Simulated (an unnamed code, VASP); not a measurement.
# CaF2: VASP beside the unnamed code

One calculation is typed for both programs; each brings its own data sets and cutoff. How far apart do they land?

Method: plane waves, with VASP 6.6.1 beside it; single point at LDA, in the unnamed code.

**1. Starting point**

It takes space group Pnma (No. 62, orthorhombic). Conventional cell: a = 5.929 Å, b = 3.564 Å, c = 6.992 Å, α = 90.00°, β = 90.00°, γ = 90.00°. Ca has 9 F at 2.29 to 2.72 Å nearest. F has 4 Ca at 2.29 to 2.34 Å nearest. F has 5 Ca at 2.37 to 2.72 Å nearest. Farther neighbours and most contacts between anions are not listed.

Structure file:

```xyz
12
Lattice="5.9291 0.0000 0.0000 0.0000 3.5636 0.0000 0.0000 0.0000 6.9918" Properties=species:S:1:pos:R:3 pbc="T T T"
Ca    1.4878    2.6727    2.7138
Ca    4.4413    0.8909    4.2780
Ca    4.4523    2.6727    0.7821
Ca    1.4768    0.8909    6.2097
F     5.0783    0.8909    6.4778
F     0.8508    2.6727    0.5140
F     2.1138    0.8909    4.0099
F     3.8153    2.6727    2.9819
F     0.1270    2.6727    4.6547
F     5.8021    0.8909    2.3371
F     3.0915    2.6727    5.8330
F     2.8376    0.8909    1.1588
```

**2. VASP: single point, LDA**

With cell and atoms fixed, the geometry can't cause a difference; cores, projectors, grids and the points listed under the comparison can.

Lines of VASP's logs that name or quote its potential files are left out.

Contents of INCAR:

```
SYSTEM = CaF2
PREC = Accurate
ENCUT = 520
EDIFF = 1E-07
NELM = 100
ISMEAR = 0
SIGMA = 0.01
LREAL = .FALSE.
ALGO = Normal
GGA = CA
NBANDS = 60
LORBIT = 11
LWAVE = .FALSE.
LCHARG = .FALSE.
KPAR = 4
```

Contents of POSCAR:

```
CaF2
1.0
    5.9290983300      0.0000000000      0.0000000000
    0.0000000000      3.5636170700      0.0000000000
    0.0000000000      0.0000000000      6.9917818600
Ca F
4 8
Direct
    0.2509303200      0.7500000000      0.3881407700
    0.7490696800      0.2500000000      0.6118592300
    0.7509303200      0.7500000000      0.1118592300
    0.2490696800      0.2500000000      0.8881407700
    0.8565107400      0.2500000000      0.9264809500
    0.1434892600      0.7500000000      0.0735190500
    0.3565107400      0.2500000000      0.5735190500
    0.6434892600      0.7500000000      0.4264809500
    0.0214157700      0.7500000000      0.6657371900
    0.9785842300      0.2500000000      0.3342628100
    0.5214157700      0.7500000000      0.8342628100
    0.4785842300      0.2500000000      0.1657371900
```

Contents of KPOINTS:

```
Automatic mesh
0
Gamma
3 5 3
0 0 0
```

Potentials, in the order of the species: Ca_sv and F (PBE family, release 64).

Started as:

```console
mpirun -np 4 vasp_std
```

Numbers of over 12 decimals in the logs are rounded to 6 here.

Log:

```text
[banner, memory and clock lines left out]
running    4 mpi-ranks, on    1 nodes
 distrk:  each k-point on    1 cores,    4 groups
 distr:  one band on    1 cores,    1 groups

 POSCAR found type information on POSCAR CaF
 POSCAR found :  2 types and      12 ions
|                                                                             |
|               ----> ADVICE to this user running VASP <----                  |
|                                                                             |
|     You enforced a specific xc type in the INCAR file but a different       |
|     [... a line on the potential file left out ...]
|     I HOPE YOU KNOW WHAT YOU ARE DOING!                                     |
|                                                                             |

 LDA part: xc-table for (Slater(with rela. corr.)+CA(PZ))
 , standard interpolation
 POSCAR, INCAR and KPOINTS ok, starting setup
 FFT: planning ... GRIDC
 FFT: planning ... GRID_SOFT
 FFT: planning ... GRID
 WAVECAR not read
 entering main loop
       N       E                     dE             d eps       ncg     rms          rms(c)
DAV:   1     0.110749956774E+04    0.11075E+04   -0.51944E+04  1440   0.166E+03
DAV:   2     0.152732849435E+02   -0.10922E+04   -0.10614E+04  1724   0.489E+02
DAV:   3    -0.747262456348E+02   -0.90000E+02   -0.89643E+02  1728   0.149E+02
DAV:   4    -0.795695088878E+02   -0.48433E+01   -0.48356E+01  2360   0.262E+01
DAV:   5    -0.797138924149E+02   -0.14438E+00   -0.14434E+00  2080   0.422E+00    0.140E+01
DAV:   6    -0.761159696196E+02    0.35979E+01   -0.17878E+01  1772   0.178E+01    0.614E+00
DAV:   7    -0.760757731196E+02    0.40196E-01   -0.12224E+00  2096   0.469E+00    0.310E+00
DAV:   8    -0.760274130533E+02    0.48360E-01   -0.10880E-01  1816   0.196E+00    0.573E-01
DAV:   9    -0.760245330746E+02    0.28800E-02   -0.23429E-02  2384   0.697E-01    0.163E-01
DAV:  10    -0.760251313895E+02   -0.59831E-03   -0.28383E-03  1968   0.257E-01    0.469E-02
DAV:  11    -0.760251200268E+02    0.11363E-04   -0.16406E-04  2104   0.735E-02    0.359E-02
DAV:  12    -0.760251092518E+02    0.10775E-04   -0.72198E-05  1968   0.452E-02    0.991E-03
DAV:  13    -0.760251086463E+02    0.60544E-06   -0.61212E-06  2032   0.161E-02    0.660E-03
DAV:  14    -0.760251079028E+02    0.74353E-06   -0.32130E-06  1968   0.866E-03    0.247E-03
DAV:  15    -0.760251078453E+02    0.57500E-07   -0.83416E-07  1784   0.495E-03
   1 F= -.76025108E+02 E0= -.76025108E+02  d E =-.192219E-16
```

From OUTCAR (step 2):

```text
ion  position               nearest neighbor table
   1  0.251  0.750  0.388-   6 2.29   7 2.29   7 2.29   8 2.34   9 2.37  10 2.43  10 2.43
   2  0.749  0.250  0.612-   5 2.29   8 2.29   8 2.29   7 2.34  10 2.37   9 2.43   9 2.43
   3  0.751  0.750  0.112-   8 2.29   5 2.29   5 2.29   6 2.34  11 2.37  12 2.43  12 2.43
   4  0.249  0.250  0.888-   7 2.29   6 2.29   6 2.29   5 2.34  12 2.37  11 2.43  11 2.43
   5  0.857  0.250  0.926-   2 2.29   3 2.29   3 2.29   4 2.34
   6  0.143  0.750  0.074-   1 2.29   4 2.29   4 2.29   3 2.34
   7  0.357  0.250  0.574-   4 2.29   1 2.29   1 2.29   2 2.34
   8  0.643  0.750  0.426-   3 2.29   2 2.29   2 2.29   1 2.34
   9  0.021  0.750  0.666-   1 2.37   2 2.43   2 2.43
  10  0.979  0.250  0.334-   2 2.37   1 2.43   1 2.43
  11  0.521  0.750  0.834-   3 2.37   4 2.43   4 2.43
  12  0.479  0.250  0.166-   4 2.37   3 2.43   3 2.43

  LATTYP: Found a simple orthorhombic cell.
 ALAT       =     3.5636170700
 B/A-ratio  =     1.6637866004
 C/A-ratio  =     1.9619902258

 Subroutine GETGRP returns: Found  8 space group operations
 (whereof  2 operations were pure point group operations)

The static configuration has the point symmetry S_2 .
 The point group associated with its full space group is D_2h.

 Found     12 irreducible k-points:

   k-points           NKPTS =     12   k-points in BZ     NKDIM =     12   number of bands    NBANDS=     60

   dimension x,y,z NGX =    48 NGY =   28 NGZ =   54
   dimension x,y,z NGXF=    96 NGYF=   56 NGZF=  108

   ENCUT  =  520.0 eV  38.22 Ry    6.18 a.u.  11.02  6.63 13.00*2*pi/ulx,y,z

   NELECT =      96.0000    total number of electrons

 k-points in reciprocal lattice and weights: Automatic mesh
   0.00000000  0.00000000  0.00000000       0.022
   0.33333333  0.00000000  0.00000000       0.044
   0.00000000  0.20000000  0.00000000       0.044
   0.33333333  0.20000000  0.00000000       0.089
   0.00000000  0.40000000  0.00000000       0.044
   0.33333333  0.40000000  0.00000000       0.089
   0.00000000  0.00000000  0.33333333       0.044
   0.33333333  0.00000000  0.33333333       0.089
   0.00000000  0.20000000  0.33333333       0.089
   0.33333333  0.20000000  0.33333333       0.178
   0.00000000  0.40000000  0.33333333       0.089
   0.33333333  0.40000000  0.33333333       0.178

 average (electrostatic) potential at core
       1 -45.0072       2 -45.0072       3 -45.0072       4 -45.0072       5 -76.2915
       6 -76.2915       7 -76.2915       8 -76.2915       9 -75.9554      10 -75.9554
      11 -75.9554      12 -75.9554

 E-fermi :  -0.6977

 k-point     1 :       0.0000    0.0000    0.0000
  band No.  band energies     occupation
    ...
     44      -1.1323      2.00000
     45      -1.0359      2.00000
     46      -0.8325      2.00000
     47      -0.8222      2.00000
     48      -0.7521      2.00000
     49       6.7165      0.00000
     50       7.0514      0.00000
     51       7.5876      0.00000
     52       7.7053      0.00000
     53       8.2623      0.00000
    ...

 k-point     2 :       0.3333    0.0000    0.0000
  band No.  band energies     occupation
    ...
     44      -1.1644      2.00000
     45      -1.0568      2.00000
     46      -0.9725      2.00000
     47      -0.9333      2.00000
     48      -0.8096      2.00000
     49       7.3379      0.00000
     50       7.5858      0.00000
     51       7.6850      0.00000
     52       7.9512      0.00000
     53       8.1131      0.00000
    ...

 k-point     3 :       0.0000    0.2000    0.0000
  band No.  band energies     occupation
    ...
     44      -1.1594      2.00000
     45      -1.1345      2.00000
     46      -1.1216      2.00000
     47      -0.9698      2.00000
     48      -0.8623      2.00000
     49       7.3555      0.00000
     50       7.4727      0.00000
     51       7.7096      0.00000
     52       7.8728      0.00000
     53       8.2315      0.00000
    ...

  Total       -5.5744288     -5.6943200     -5.9325331     -0.0000000      0.0000000      0.0000000
  in kB      -60.4565558    -61.7568162    -64.3403177     -0.0000000      0.0000000      0.0000000
  external PRESSURE =     -62.1845632 kB  Pullay stress =       0.0000000 kB

  energy-cutoff  :      520.00
  volume of cell :      147.73
      direct lattice vectors                 reciprocal lattice vectors
     5.929098330  0.000000000  0.000000000     0.168659709  0.000000000  0.000000000
     0.000000000  3.563617070  0.000000000     0.000000000  0.280613764  0.000000000
     0.000000000  0.000000000  6.991781860     0.000000000  0.000000000  0.143025057

 POSITION                                       TOTAL-FORCE (eV/Angst)
 -----------------------------------------------------------------------------------
      1.48779      2.67271      2.71380        -0.012144     -0.000000      0.084090
      4.44131      0.89090      4.27799         0.012144     -0.000000     -0.084090
      4.45234      2.67271      0.78210        -0.012144      0.000000     -0.084090
      1.47676      0.89090      6.20969         0.012144     -0.000000      0.084090
      5.07834      0.89090      6.47775         0.027247     -0.000000      0.002396
      0.85076      2.67271      0.51403        -0.027247     -0.000000     -0.002396
      2.11379      0.89090      4.00992         0.027247     -0.000000     -0.002396
      3.81531      2.67271      2.98186        -0.027247     -0.000000      0.002396
      0.12698      2.67271      4.65469        -0.026765     -0.000000     -0.114832
      5.80212      0.89090      2.33709         0.026765     -0.000000      0.114832
      3.09153      2.67271      5.83298        -0.026765     -0.000000      0.114832
      2.83757      0.89090      1.15880         0.026765     -0.000000     -0.114832
 -----------------------------------------------------------------------------------
    total drift:                                0.000000     -0.000000      0.000000

  FREE ENERGIE OF THE ION-ELECTRON SYSTEM (eV)
  ---------------------------------------------------
  free  energy   TOTEN  =       -76.0251078453 eV

  energy  without entropy=      -76.0251078453  energy(sigma->0) =      -76.02510785

 total charge
# of ion       s       p       d       tot
------------------------------------------
    1        2.021   5.860   0.234   8.115
    2        2.021   5.860   0.234   8.115
    3        2.021   5.860   0.234   8.115
    4        2.021   5.860   0.234   8.115
    5        1.725   4.373   0.000   6.099
    6        1.725   4.373   0.000   6.099
    7        1.725   4.373   0.000   6.099
    8        1.725   4.373   0.000   6.099
    9        1.723   4.340   0.000   6.063
   10        1.723   4.340   0.000   6.063
   11        1.723   4.340   0.000   6.063
   12        1.723   4.340   0.000   6.063
--------------------------------------------------
tot         21.876  58.293   0.936  81.105

[... 3 further parts left out ...]
```

The PAW data sets were made with PBE, though LDA sets exist; this is a small mismatch.

**3. The unnamed code: single point, LDA**

The unnamed code runs on its default PAW (the set named soft_2) files.

The same cell, functional (in two slightly different forms), mesh and smearing now go to the unnamed code, which takes its cutoff from its data sets.

Contents of input.yaml:

```yaml
crystal:
  lattice:
    - [5.92909833, 0.0, 0.0]
    - [0.0, 3.56361707, 0.0]
    - [0.0, 0.0, 6.99178186]
  atoms:
    - { symbol: Ca, position: [0.25093032, 0.75, 0.38814077] }
    - { symbol: Ca, position: [0.74906968, 0.25, 0.61185923] }
    - { symbol: Ca, position: [0.75093032, 0.75, 0.11185923] }
    - { symbol: Ca, position: [0.24906968, 0.25, 0.88814077] }
    - { symbol: F, position: [0.85651074, 0.25, 0.92648095] }
    - { symbol: F, position: [0.14348926, 0.75, 0.07351905] }
    - { symbol: F, position: [0.35651074, 0.25, 0.57351905] }
    - { symbol: F, position: [0.64348926, 0.75, 0.42648095] }
    - { symbol: F, position: [0.02141577, 0.75, 0.66573719] }
    - { symbol: F, position: [0.97858423, 0.25, 0.33426281] }
    - { symbol: F, position: [0.52141577, 0.75, 0.83426281] }
    - { symbol: F, position: [0.47858423, 0.25, 0.16573719] }
hamiltonian:
  xc: lda
  pseudopotentials: { kind: paw }
kpoints:
  mp_grid: { grid: [3, 5, 3] }
scf:
  occupations: { method: gaussian, width: 0.01 }
  n_extra_bands: 7
output:
  forces: true
  stress: true
  eigenvalues: true
```

Started as:

```console
dft run input.yaml --threads 4 --pin off --max-ram 9216MiB --backend cpu --events-out ev --progress --plain --runs-dir out
```

Log:

```text
scf.n_extra_bands = 7 over 48 filled bands (N_el = 96.0): the run solves 55 bands
Engine: dft, aarch64-unknown-linux-gnu
Pseudopotentials: kind: paw
Pseudopotential: Ca, paw, valence charge 10, recommended cutoff 420 eV (normal), Ca.paw
Pseudopotential: F, paw, valence charge 7, recommended cutoff 420 eV (normal), F.paw
Functional definition: SPW92
  exchange = slater_x
  correlation = pw_c
Crystal: 12 atoms, lattice volume = 147.730 Å³
Basis set: ecut = 420 eV, 2875 PW (Γ)
Bands: 55, of which v1, the nominal top of the filled ones, is band 48 counted from 1 (47 counted from 0)
Symmetry: 8 space group operations
Space group: Pnma (ITA 62), of the structure as read, at distance tolerance 5.3e-5 Å
k-points: 12 of 45
Non-local potential: Ca, projectors of the file, l = 0: 3, l = 1: 2, l = 2: 2
Non-local potential: F, projectors of the file, l = 0: 2, l = 1: 2, l = 2: 1
PAW form: soft (Blöchl's): semilocal exchange-correlation on the pseudo side does not see the compensation charge
PAW frozen core: Ca, regenerated for the run's functional, and the local potential with it (the file was generated under x = pbe(κ = 0.804, μ = 0.219515), c = pbe(β = 0.066725))
PAW frozen core: F, regenerated for the run's functional, and the local potential with it (the file was generated under x = pbe(κ = 0.804, μ = 0.219515), c = pbe(β = 0.066725))
PAW one-centre angular grid: Ca, 110 points (default); XC on 64 Gauss nodes
PAW one-centre angular grid: F, 110 points (default); XC on 64 Gauss nodes
Initial density: superposition of atomic densities (neutral atoms: chi_scale 0, normalization atom), corrected by the library's trained network
Initial wavefunctions: pseudopotential atomic-orbital guess
Functional: x = slater, c = lda
SCF iter   1: F=—  HF=-13466.187081 eV  |F-HF|=—  |Δ(HF+E_count)|=         —  Δρ=2.22e-2  dr2=5.23e-1  ethr=1.77e-3  ⟨swp⟩=10.9  Hψ=3111  notcnv=0
preconditioner: auto → Resta (q_TF=auto, 2.539 Å⁻¹)  ε∞=3.7  [insulator: Δε(μ)=7.197 eV  Ē_g=17.495 eV  σ=0.010 eV  W_gap=1.00  n_scr=42 (ndim 8)  ℏωp=28.7 eV  f_vac=0.011  D(μ)=0.00/eV (n_scr^D=0)  ε∞_Penn≈3.7]
SCF iter   2: F=—  HF=-13466.042903 eV  |F-HF|=—  |Δ(HF+E_count)|=   1.44e-1  Δρ=6.03e-3  dr2=1.79e-2  ethr=5.44e-4  ⟨swp⟩=2.2  Hψ=1316  notcnv=0  defer=26
SCF iter   3: F=—  HF=-13466.037916 eV  |F-HF|=—  |Δ(HF+E_count)|=   4.99e-3  Δρ=2.51e-3  dr2=5.22e-3  ethr=1.87e-5  ⟨swp⟩=2.4  Hψ=987  notcnv=0  defer=26
SCF iter   4: F=—  HF=-13466.036678 eV  |F-HF|=—  |Δ(HF+E_count)|=   1.24e-3  Δρ=8.60e-4  dr2=6.56e-4  ethr=5.44e-6  ⟨swp⟩=3.1  Hψ=1269  notcnv=0  defer=26
SCF iter   5: F=—  HF=-13466.036523 eV  |F-HF|=—  |Δ(HF+E_count)|=   1.55e-4  Δρ=1.81e-4  dr2=3.15e-5  ethr=6.83e-7  ⟨swp⟩=2.0  Hψ=1215  notcnv=0  defer=26
SCF iter   6: F=—  HF=-13466.036518 eV  |F-HF|=—  |Δ(HF+E_count)|=   4.80e-6  Δρ=3.33e-5  dr2=1.23e-6  ethr=3.28e-8  ⟨swp⟩=2.0  Hψ=815  notcnv=0  defer=26
SCF iter   7: F=-13466.036519 eV  HF=-13466.036519 eV  |F-HF|=6.00e-9  |Δ(HF+E_count)|=   8.94e-7  Δρ=4.11e-6  dr2=2.06e-8  ethr=1.04e-10  ⟨swp⟩=11.9  Hψ=2665  notcnv=0
SCF 1 converged in 7 iterations: F = -13466.036519 eV  dr2 = 2.06e-8
  greatest PAW one-centre occupation: 0.996 electrons in one spin orbital (limit 2), on the Ca atom at site 3 (counted from 0), in its partial waves of l = 0
SCF converged after 7 iterations
Free energy (F): -13466.036519 eV
Harris-Foulkes:  -13466.036519 eV  (|F-HF|=6.00e-9)
Internal energy: -13466.036519 eV  (E = F + TS)
E sigma→0 (E₀):  -13466.036519 eV
Fermi energy:    7.722623 eV
--- Per-component energies (eV) ---
  E_band       = -669.997828
  E_kinetic    = 2756.887681
  E_local      = -6467.569000  (includes V_loc(G=0)·N_el)
  E_nonlocal   = 872.198953
  E_hartree    = 2232.194511
  E_xc         = -1171.292494
  E_vxc        = -1496.261483  (∫ρ·V_xc dr)
  E_paw        = -4764.854754  (= ΣΔE_a)
  E_vpaw       = -799.661910  (= ΣTr[D̂ρ^β])
  E_aug_tail   = 0.016102  (compensation charges beyond the density's cutoff)
  E_ewald      = -6925.656195
  E_core_change = 2.038677  (= ΣΔE_core)
  E_smearing   = -0.000000  (= −TS)
  E_closure    = 0.000000  (closes the sum)
  Σ components = -13466.036519   (vs F -13466.036519, Δ=0.00e0)
--- Forces (eV/Å), atoms counted from 1 ---
  atom   1  Ca    -0.01244732     0.00000000     0.10477637
  atom   2  Ca     0.01244732     0.00000000    -0.10477637
  atom   3  Ca    -0.01244732     0.00000000    -0.10477637
  atom   4  Ca     0.01244732     0.00000000     0.10477637
  atom   5  F      0.02573055     0.00000000     0.00589168
  atom   6  F     -0.02573055     0.00000000    -0.00589168
  atom   7  F      0.02573055     0.00000000    -0.00589168
  atom   8  F     -0.02573055     0.00000000     0.00589168
  atom   9  F     -0.03264541     0.00000000    -0.13481471
  atom  10  F      0.03264541    -0.00000000     0.13481471
  atom  11  F     -0.03264541    -0.00000000     0.13481471
  atom  12  F      0.03264541     0.00000000    -0.13481471
  max |Σ_I F_I| component: 2.78e-17 eV/Å
--- Stress (GPa, compression-positive) ---
       -6.307014       0.000000       0.000000
        0.000000      -6.488228       0.000000
        0.000000       0.000000      -6.828661
  P = ⅓ Tr σ = -6.5413 GPa (-65.413 kbar)
--- Band table (eV; the first three rows and the last of 12) ---
  k-point 0: bands = [... 44 lower, 3.7018, 3.9035, 3.9141, 3.9845, 11.4608, 11.8092, 12.3437, 12.4609, ... 3 higher]
  k-point 1: bands = [... 44 lower, 3.6593, 3.7592, 3.8216, 3.8799, 11.9763, 12.1014, 12.3912, 12.4647, ... 3 higher]
  k-point 2: bands = [... 44 lower, 3.6014, 3.6168, 3.7670, 3.8748, 12.1121, 12.2187, 12.4659, 12.6283, ... 3 higher]
  k-point 11: bands = [... 44 lower, 3.6942, 3.7178, 3.7865, 3.8077, 12.7562, 12.8556, 12.9804, 13.1260, ... 3 higher]
```

The job ended after 2.6 s (4 threads of Arm Neoverse N1, shared host; peak memory 0.47 GiB; 9.6 s of CPU time).

The run ends at a pressure of -6.54 GPa, with forces up to 0.14 eV/Å.

**4. Side by side**

Known differences besides the potentials themselves: the two LDA forms differ slightly; the cutoff is 420 eV in the unnamed code and 520 eV in VASP; the unnamed code makes its cores anew for this functional, VASP keeps those of its PBE data sets; VASP's log shows a relativistic correction to its local exchange, the unnamed code's none. Total energies have different zeros and are not compared.

Compared:

```
                                        quantity  unnamed  VASP  difference
                                  pressure (GPa)   -6.54  -6.22       -0.32
pressure without the unnamed code's Pulay correction (GPa)   -7.45  -6.22       -1.23
                          gap on the k mesh (eV)   7.476  7.469      +0.008
```

Forces on 7 of the 12 atoms, those with the largest forces and the largest differences (eV/Å; atoms numbered as in POSCAR):

```
atom        unnamed x, y, z           VASP x, y, z
 Ca1   -0.012, 0.000, 0.105   -0.012, 0.000, 0.084
 Ca2   0.012, 0.000, -0.105   0.012, 0.000, -0.084
 Ca3  -0.012, 0.000, -0.105  -0.012, 0.000, -0.084
  F9  -0.033, 0.000, -0.135  -0.027, 0.000, -0.115
 F10    0.033, 0.000, 0.135    0.027, 0.000, 0.115
 F11   -0.033, 0.000, 0.135   -0.027, 0.000, 0.115
 F12   0.033, 0.000, -0.135   0.027, 0.000, -0.115
```

The forces differ by 9.9 meV/Å r.m.s., which is 20.0 % of the r.m.s. force of 0.05 eV/Å (both taken over all components). A gap on the mesh is an upper bound, since the band edges may lie between its points. The unnamed code's pressure holds a Pulay correction of 0.90 GPa; VASP's holds none.

**5. Results**

```json
{"r.m.s. force difference (single point, LDA)": "9.9 meV/Å"}
```

In words: The r.m.s. force difference is 9.9 meV/Å (single point, LDA), within the 12 meV/Å picked in this series as the mark of a large difference. Such differences can come from data sets, numerical settings and the points named under the comparisons, not from the functional's error against experiment.

[Lines on the potential files, build, host, timing and source positions are cut from VASP's logs without a mark.]

[Logs are printed without paths, hosts, clocks, repeated set-up lines and the standing remarks that a program may print on its own settings, such as how far it seeks lower states.]

[Hosts, paths, dates, database ids (printed as entryN), source tags and the programs' standing remarks are cut or masked in the printed files.]

[VASP's PBE data sets in a run with another functional are called a small mismatch above; for pressures it isn't always small: they can move by 1 GPa and more.]
